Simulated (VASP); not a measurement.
# CdSnTe2 (R-3m) in VASP: single point with PBEsol

Aim: the single point of CdSnTe2 with PBEsol.

All numbers are computed with VASP 6.6.1; they aren't measurements. Logs are shortened: lines on timing, memory, paths and dates and some standing lists are left out, and cuts for length are marked.

## 1. The cell of the first run

Symmetry: R-3m, No. 166, trigonal system. The conventional cell has a = 4.484 Å, b = 4.484 Å, c = 21.323 Å, α = 90.00°, β = 90.00°, γ = 120.00°. Cd (site symmetry -3m) has 6 Te at 3.09 Å within 4.1 Å. Sn (site symmetry -3m) has 6 Te at 3.19 Å within 4.2 Å. Te (site symmetry 3m) has 3 Cd at 3.09 Å and 3 Sn at 3.19 Å and 3 Te at 4.25 Å within 4.3 Å.

## 2. Single point, PBEsol

File INCAR:

```
SYSTEM = CdSnTe2
PREC = Accurate ; ENCUT = 500
EDIFF = 1E-6 ; ISMEAR = 0
SIGMA = 0.01 ; LREAL = .False.
LASPH = .True. ; NELM = 120
ALGO = Normal ; ISIF = 2
LWAVE = .False. ; LCHARG = .False.
GGA = PS ; NBANDS = 27
GGA_COMPAT = .False.
```

File KPOINTS:

```
regular mesh
0
Gamma
  3 3 3
  0 0 0
```

File POSCAR:

```
CdSnTe2
1.0
    2.2419900000      1.2944100000      7.1076200000
   -2.2419900000      1.2944100000      7.1076200000
    0.0000000000     -2.5888200000      7.1076200000
Cd Sn Te
1 1 2
Direct
    0.0000000000      0.0000000000      0.0000000000
    0.5000000000      0.5000000000      0.5000000000
    0.7456000000      0.7456000000      0.7456000000
    0.2544000000      0.2544000000      0.2544000000
```

Potentials or basis: VASP PAW PBE potentials, release 64 (Cd, Sn_d, Te).

On the command line:

```bash
$ cat potpaw_PBE.64/Cd/POTCAR potpaw_PBE.64/Sn_d/POTCAR potpaw_PBE.64/Te/POTCAR > POTCAR
$ mpirun -np 1 vasp_std > vasp.out
```

OUTCAR:

```text
SYSTEM = CdSnTe2
   PREC = Accurate
   ENCUT = 500
   EDIFF = 1E-6
   ISMEAR = 0
   LREAL = .False.
   LASPH = .True.
   NELM = 120
   ISIF = 2
   GGA = PS

 ion  position               nearest neighbor table
   1  0.000  0.000  0.000-   3 3.09   4 3.09   3 3.09   3 3.09   4 3.09   4 3.09
   2  0.500  0.500  0.500-   4 3.19   3 3.19   4 3.19   4 3.19   3 3.19   3 3.19
   3  0.746  0.746  0.746-   1 3.09   1 3.09   1 3.09   2 3.19   2 3.19   2 3.19
   4  0.254  0.254  0.254-   1 3.09   1 3.09   1 3.09   2 3.19   2 3.19   2 3.19

  LATTYP: Found a trigonal (rhomboedric) cell.
 ALAT       =     7.5644086664
 COS(alpha) =     0.8243098673

  Lattice vectors:

 A1 = (   2.2419900000,   1.2944100000,   7.1076200000)
 A2 = (  -2.2419900000,   1.2944100000,   7.1076200000)
 A3 = (   0.0000000000,  -2.5888200000,   7.1076200000)

Analysis of symmetry for initial positions (statically):
=====================================================================
 Subroutine PRICEL returns:
 Original cell was already a primitive cell.

 Routine SETGRP: Setting up the symmetry group for a
 trigonal (rhombohedral) supercell.

 Subroutine GETGRP returns: Found 12 space group operations
 (whereof 12 operations were pure point group operations)
 out of a pool of 12 trial point group operations.

The static configuration has the point symmetry D_3d.

Analysis of symmetry for dynamics (positions and initial velocities):
=====================================================================
 Subroutine PRICEL returns:
 Original cell was already a primitive cell.

 Routine SETGRP: Setting up the symmetry group for a
 trigonal (rhombohedral) supercell.

 Subroutine GETGRP returns: Found 12 space group operations
 (whereof 12 operations were pure point group operations)
 out of a pool of 12 trial point group operations.

The dynamic configuration has the point symmetry D_3d.

 Subroutine INISYM returns: Found 12 space group operations
 (whereof 12 operations are pure point group operations),
 and found     1 'primitive' translations

----------------------------------------------------------------------------------------

                                     Primitive cell

  volume of cell :     123.7602

  direct lattice vectors                    reciprocal lattice vectors
     2.241990000  1.294410000  7.107620000     0.223016160  0.128758791  0.046898024
    -2.241990000  1.294410000  7.107620000    -0.223016160  0.128758791  0.046898024
     0.000000000 -2.588820000  7.107620000     0.000000000 -0.257517582  0.046898024

  length of vectors
     7.564408666  7.564408666  7.564406854     0.261752667  0.261752667  0.261753185

  position of ions in fractional coordinates (direct lattice)
     0.000000000  0.000000000  0.000000000
     0.500000000  0.500000000  0.500000000
     0.745600000  0.745600000  0.745600000
     0.254400000  0.254400000  0.254400000

  ion indices of the primitive-cell ions
   primitive index   ion index
                 1           1
                 2           2
                 3           3
                 4           4

----------------------------------------------------------------------------------------

 KPOINTS: regular mesh

Automatic generation of k-mesh.
 Grid dimensions read from file:
 generate k-points for:    3    3    3

 Generating k-lattice:

  Cartesian coordinates                     Fractional coordinates (reciprocal lattice)
     0.074338720  0.042919597  0.015632675     0.333333333  0.000000000 -0.000000000
    -0.074338720  0.042919597  0.015632675     0.000000000  0.333333333 -0.000000000
     0.000000000 -0.085839194  0.015632675    -0.000000000 -0.000000000  0.333333333

  Length of vectors
     0.087250889  0.087250889  0.087251062

  Shift w.r.t. Gamma in fractional coordinates (k-lattice)
     0.000000000  0.000000000  0.000000000

 Subroutine IBZKPT returns following result:
 ===========================================

 Found      6 irreducible k-points:

 Following reciprocal coordinates:
            Coordinates               Weight
  0.000000  0.000000  0.000000      1.000000
  0.333333  0.000000 -0.000000      6.000000
  0.333333  0.333333 -0.000000      6.000000
 -0.333333  0.333333  0.000000      6.000000
  0.333333  0.333333  0.333333      2.000000
 -0.333333  0.333333  0.333333      6.000000
   k-points           NKPTS =      6   k-points in BZ     NKDIM =      6   number of bands    NBANDS=     27
   number of dos      NEDOS =    301   number of ions     NIONS =      4
   total plane-waves  NPLWV = 175616
   dimension x,y,z NGX =    56 NGY =   56 NGZ =   56
   dimension x,y,z NGXF=   112 NGYF=  112 NGZF=  112
   ions per type =               1   1   2
   NGX,Y,Z   is equivalent  to a cutoff of  12.31, 12.31, 12.31 a.u.
   NGXF,Y,Z  is equivalent  to a cutoff of  24.61, 24.61, 24.61 a.u.
 SYSTEM =  CdSnTe2
   PREC   = accura    normal or accurate (medium, high low for compatibility)
   ISTART =      0    job   : 0-new  1-cont  2-samecut
   ICHARG =      2    charge: 1-file 2-atom 10-const
   ISPIN  =      1    spin polarized calculation?
   LNONCOLLINEAR =      F non collinear calculations
   LSORBIT =      F    spin-orbit coupling
   LASPH  =      T    aspherical Exc in radial PAW
   ENCUT  =  500.0 eV  36.75 Ry    6.06 a.u.  13.79 13.79 13.79*2*pi/ulx,y,z
   NELM   =    120;   NELMIN=  2; NELMDL= -5     # of ELM steps
   EDIFF  = 0.1E-05   stopping-criterion for ELM
   LREAL  =      F    real-space projection
   EDIFFG = 0.1E-04   stopping-criterion for IOM
   NSW    =      0    number of steps for IOM
   IBRION =     -1    ionic relax: 0-MD 1-quasi-New 2-CG
   NFREE  =      0    steps in history (QN), initial steepest desc. (CG)
   ISIF   =      2    stress and relaxation
   ISYM   =      2    0-nonsym 1-usesym 2-fastsym
   POTIM  = 0.5000    time-step for ionic-motion
   TEBEG  =    0.0;   TEEND  =   0.0 temperature during run
   PSTRESS=    0.0 pullay stress
   NELECT =      38.0000    total number of electrons
   NUPDOWN=      -1.0000    fix difference up-down
   EMIN   =  10.00;   EMAX   =-10.00  energy-range for DOS
   EFERMI =   0.00;   METHOD = LEGACY
   ISMEAR =     0;   SIGMA  =   0.01  broadening in eV -4-tet -1-fermi 0-gaus
   EFERMI_NEDOS =   21; number of points for ismear=-14 and -15
   IALGO  =     38    algorithm
   IMIX   =      4    mixing-type and parameters
     AMIX     =   0.40;   BMIX     =  1.00
     AMIX_MAG =   1.60;   BMIX_MAG =  1.00
  volume/ion in A,a.u.               =      30.94       208.79
  Fermi-wavevector in a.u.,A,eV,Ry     =   1.104441  2.087090 16.596238  1.219789
  Thomas-Fermi vector in A             =   2.240913
   LORBIT       =      0    0 simple, 1 ext, 2 COOP (PROOUT), +10 PAW based schemes
   GGA     = PS    functional components
   LHFCALC =     F    Hartree Fock is set to
   AEXX    =    0.0000 exact exchange contribution
   IVDW    =     0    specifies the selected vdW correction
   LEPSILON=     F    determine dielectric tensor
   LRPA    =     F    only Hartree local field effects (RPA)
 non-spin polarized calculation
 Gauss-broadening in eV      SIGMA  =   0.01
  energy-cutoff  :      500.00
  volume of cell :      123.76
 maximum number of plane-waves:      3153
   NGX = 27   NGY = 27   NGZ = 27

 number of electron      38.0000001 magnetization

 Free energy of the ion-electron system (eV)
  ---------------------------------------------------
  ext. energy  EPLUGINS =         0.00000000
  ---------------------------------------------------
  free energy    TOTEN  =       -13.59959576 eV

  energy without entropy =      -13.59959576  energy(sigma->0) =      -13.59959576

 E-fermi :   4.8164     XC(G=0):  -9.6020

 val. band max:        4.7677016019   @ k =   0.3333   0.3333   0.3333
 cond. band min:       5.3073419296   @ k =   0.3333   0.0000  -0.0000
 fundamental gap:      0.5396403277
 Fermi energy:         4.8163762205

 k-point     1 :       0.0000    0.0000    0.0000
  band No.  band energies     occupation
      1     -16.5254      2.00000
      2     -16.5195      2.00000
      3     -16.5195      2.00000
      4     -16.4964      2.00000
      5     -16.4964      2.00000
      6      -7.0305      2.00000
[... 19 lines left out ...]
     26      10.6501      0.00000
     27      10.6661      0.00000

 k-point     2 :       0.3333    0.0000   -0.0000
  band No.  band energies     occupation
      1     -16.5253      2.00000
      2     -16.5223      2.00000
      3     -16.5203      2.00000
      4     -16.4969      2.00000
      5     -16.4904      2.00000
      6      -6.3649      2.00000
[... 19 lines left out ...]
     26      10.5263      0.00000
     27      11.3871      0.00000

 k-point     3 :       0.3333    0.3333   -0.0000
  band No.  band energies     occupation
      1     -16.5253      2.00000
      2     -16.5223      2.00000
      3     -16.5202      2.00000
      4     -16.4969      2.00000
      5     -16.4904      2.00000
      6      -6.2933      2.00000
[... 19 lines left out ...]
     26      10.6656      0.00000
     27      11.6454      0.00000

 k-point     4 :      -0.3333    0.3333    0.0000
  band No.  band energies     occupation
      1     -16.5242      2.00000
      2     -16.5241      2.00000
      3     -16.5207      2.00000
      4     -16.4925      2.00000
      5     -16.4925      2.00000
      6      -5.8318      2.00000
[... 19 lines left out ...]
     26      11.1461      0.00000
     27      11.4041      0.00000

 k-point     5 :       0.3333    0.3333    0.3333
  band No.  band energies     occupation
      1     -16.5254      2.00000
      2     -16.5195      2.00000
      3     -16.5195      2.00000
      4     -16.4964      2.00000
      5     -16.4964      2.00000
      6      -6.8112      2.00000
[... 19 lines left out ...]
     26       9.4678      0.00000
     27      10.8202      0.00000

 k-point     6 :      -0.3333    0.3333    0.3333
  band No.  band energies     occupation
      1     -16.5252      2.00000
      2     -16.5223      2.00000
      3     -16.5203      2.00000
      4     -16.4969      2.00000
      5     -16.4904      2.00000
      6      -6.2017      2.00000
[... 19 lines left out ...]
     26      11.0756      0.00000
     27      11.4082      0.00000

------------------------ aborting loop because EDIFF is reached ----------------------------------------

  FORCE on cell =-STRESS in cart. coord.  units (eV):
  Direction    XX          YY          ZZ          XY          YZ          ZX
  --------------------------------------------------------------------------------------
  -------------------------------------------------------------------------------------
  Total       -2.1857865     -2.1857746     -2.7145859      0.0000000      0.0000000      0.0000000
  in kB      -28.2968007    -28.2966464    -35.1425429      0.0000000      0.0000000      0.0000000
  external PRESSURE =     -30.5786634 kB  Pullay stress =       0.0000000 kB

 VOLUME and BASIS-vectors are now :
 -----------------------------------------------------------------------------
  energy-cutoff  :      500.00
  volume of cell :      123.76
      direct lattice vectors                 reciprocal lattice vectors
     2.241990000  1.294410000  7.107620000     0.223016160  0.128758791  0.046898024
    -2.241990000  1.294410000  7.107620000    -0.223016160  0.128758791  0.046898024
     0.000000000 -2.588820000  7.107620000     0.000000000 -0.257517582  0.046898024

 POSITION                                       TOTAL-FORCE (eV/Angst)
 -----------------------------------------------------------------------------------
      0.00000      0.00000      0.00000        -0.000000      0.000000      0.000000
      0.00000      0.00000     10.66143         0.000000      0.000000      0.000000
      0.00000      0.00000     15.89832         0.000000     -0.000000      0.186581
      0.00000      0.00000      5.42454         0.000000      0.000000     -0.186581
 -----------------------------------------------------------------------------------
    total drift:                               -0.000000     -0.000000      0.000000

  FREE ENERGIE OF THE ION-ELECTRON SYSTEM (eV)
  ---------------------------------------------------
  free  energy   TOTEN  =       -13.5995957563 eV

  energy  without entropy=      -13.5995957563  energy(sigma->0) =      -13.59959576
```

It took 45 s on 1 thread of Intel Xeon Platinum 8488C (Sapphire Rapids), shared host; peak memory 0.41 GiB.

Results:

```
Free energy            : -13.5996 eV
Pressure               : -3.1 GPa
Largest force          : 0.187 eV/Å
Band gap on the k mesh : 0.54 eV (least direct gap 1.02 eV)
```

Forces in eV/Å, atoms in the order of the input:
```
Cd   0.000  0.000  0.000
Sn   0.000  0.000  0.000
Te   0.000  0.000  0.187
Te   0.000  0.000 -0.187
```

Stress tensor (GPa, compression positive):
```
-2.83  0.00  0.00
 0.00 -2.83  0.00
 0.00  0.00 -3.51
```

Levels at points of the mesh, in eV from the valence-band top:
```tsv
k point	band 17	band 18	band 19	band 20	band 21	band 22
(0.00, 0.00, 0.00)	-1.01	-0.76	-0.76	1.32	1.82	1.82
```

Caveat: the k points lie up to 0.55 Å⁻¹ apart; the PAW data sets were made with another functional, which shifts forces and pressure a little; spin-orbit coupling is left out, which moves the levels of the heavy elements; an odd mesh through Γ misses points on the zone boundary, where band edges can lie.
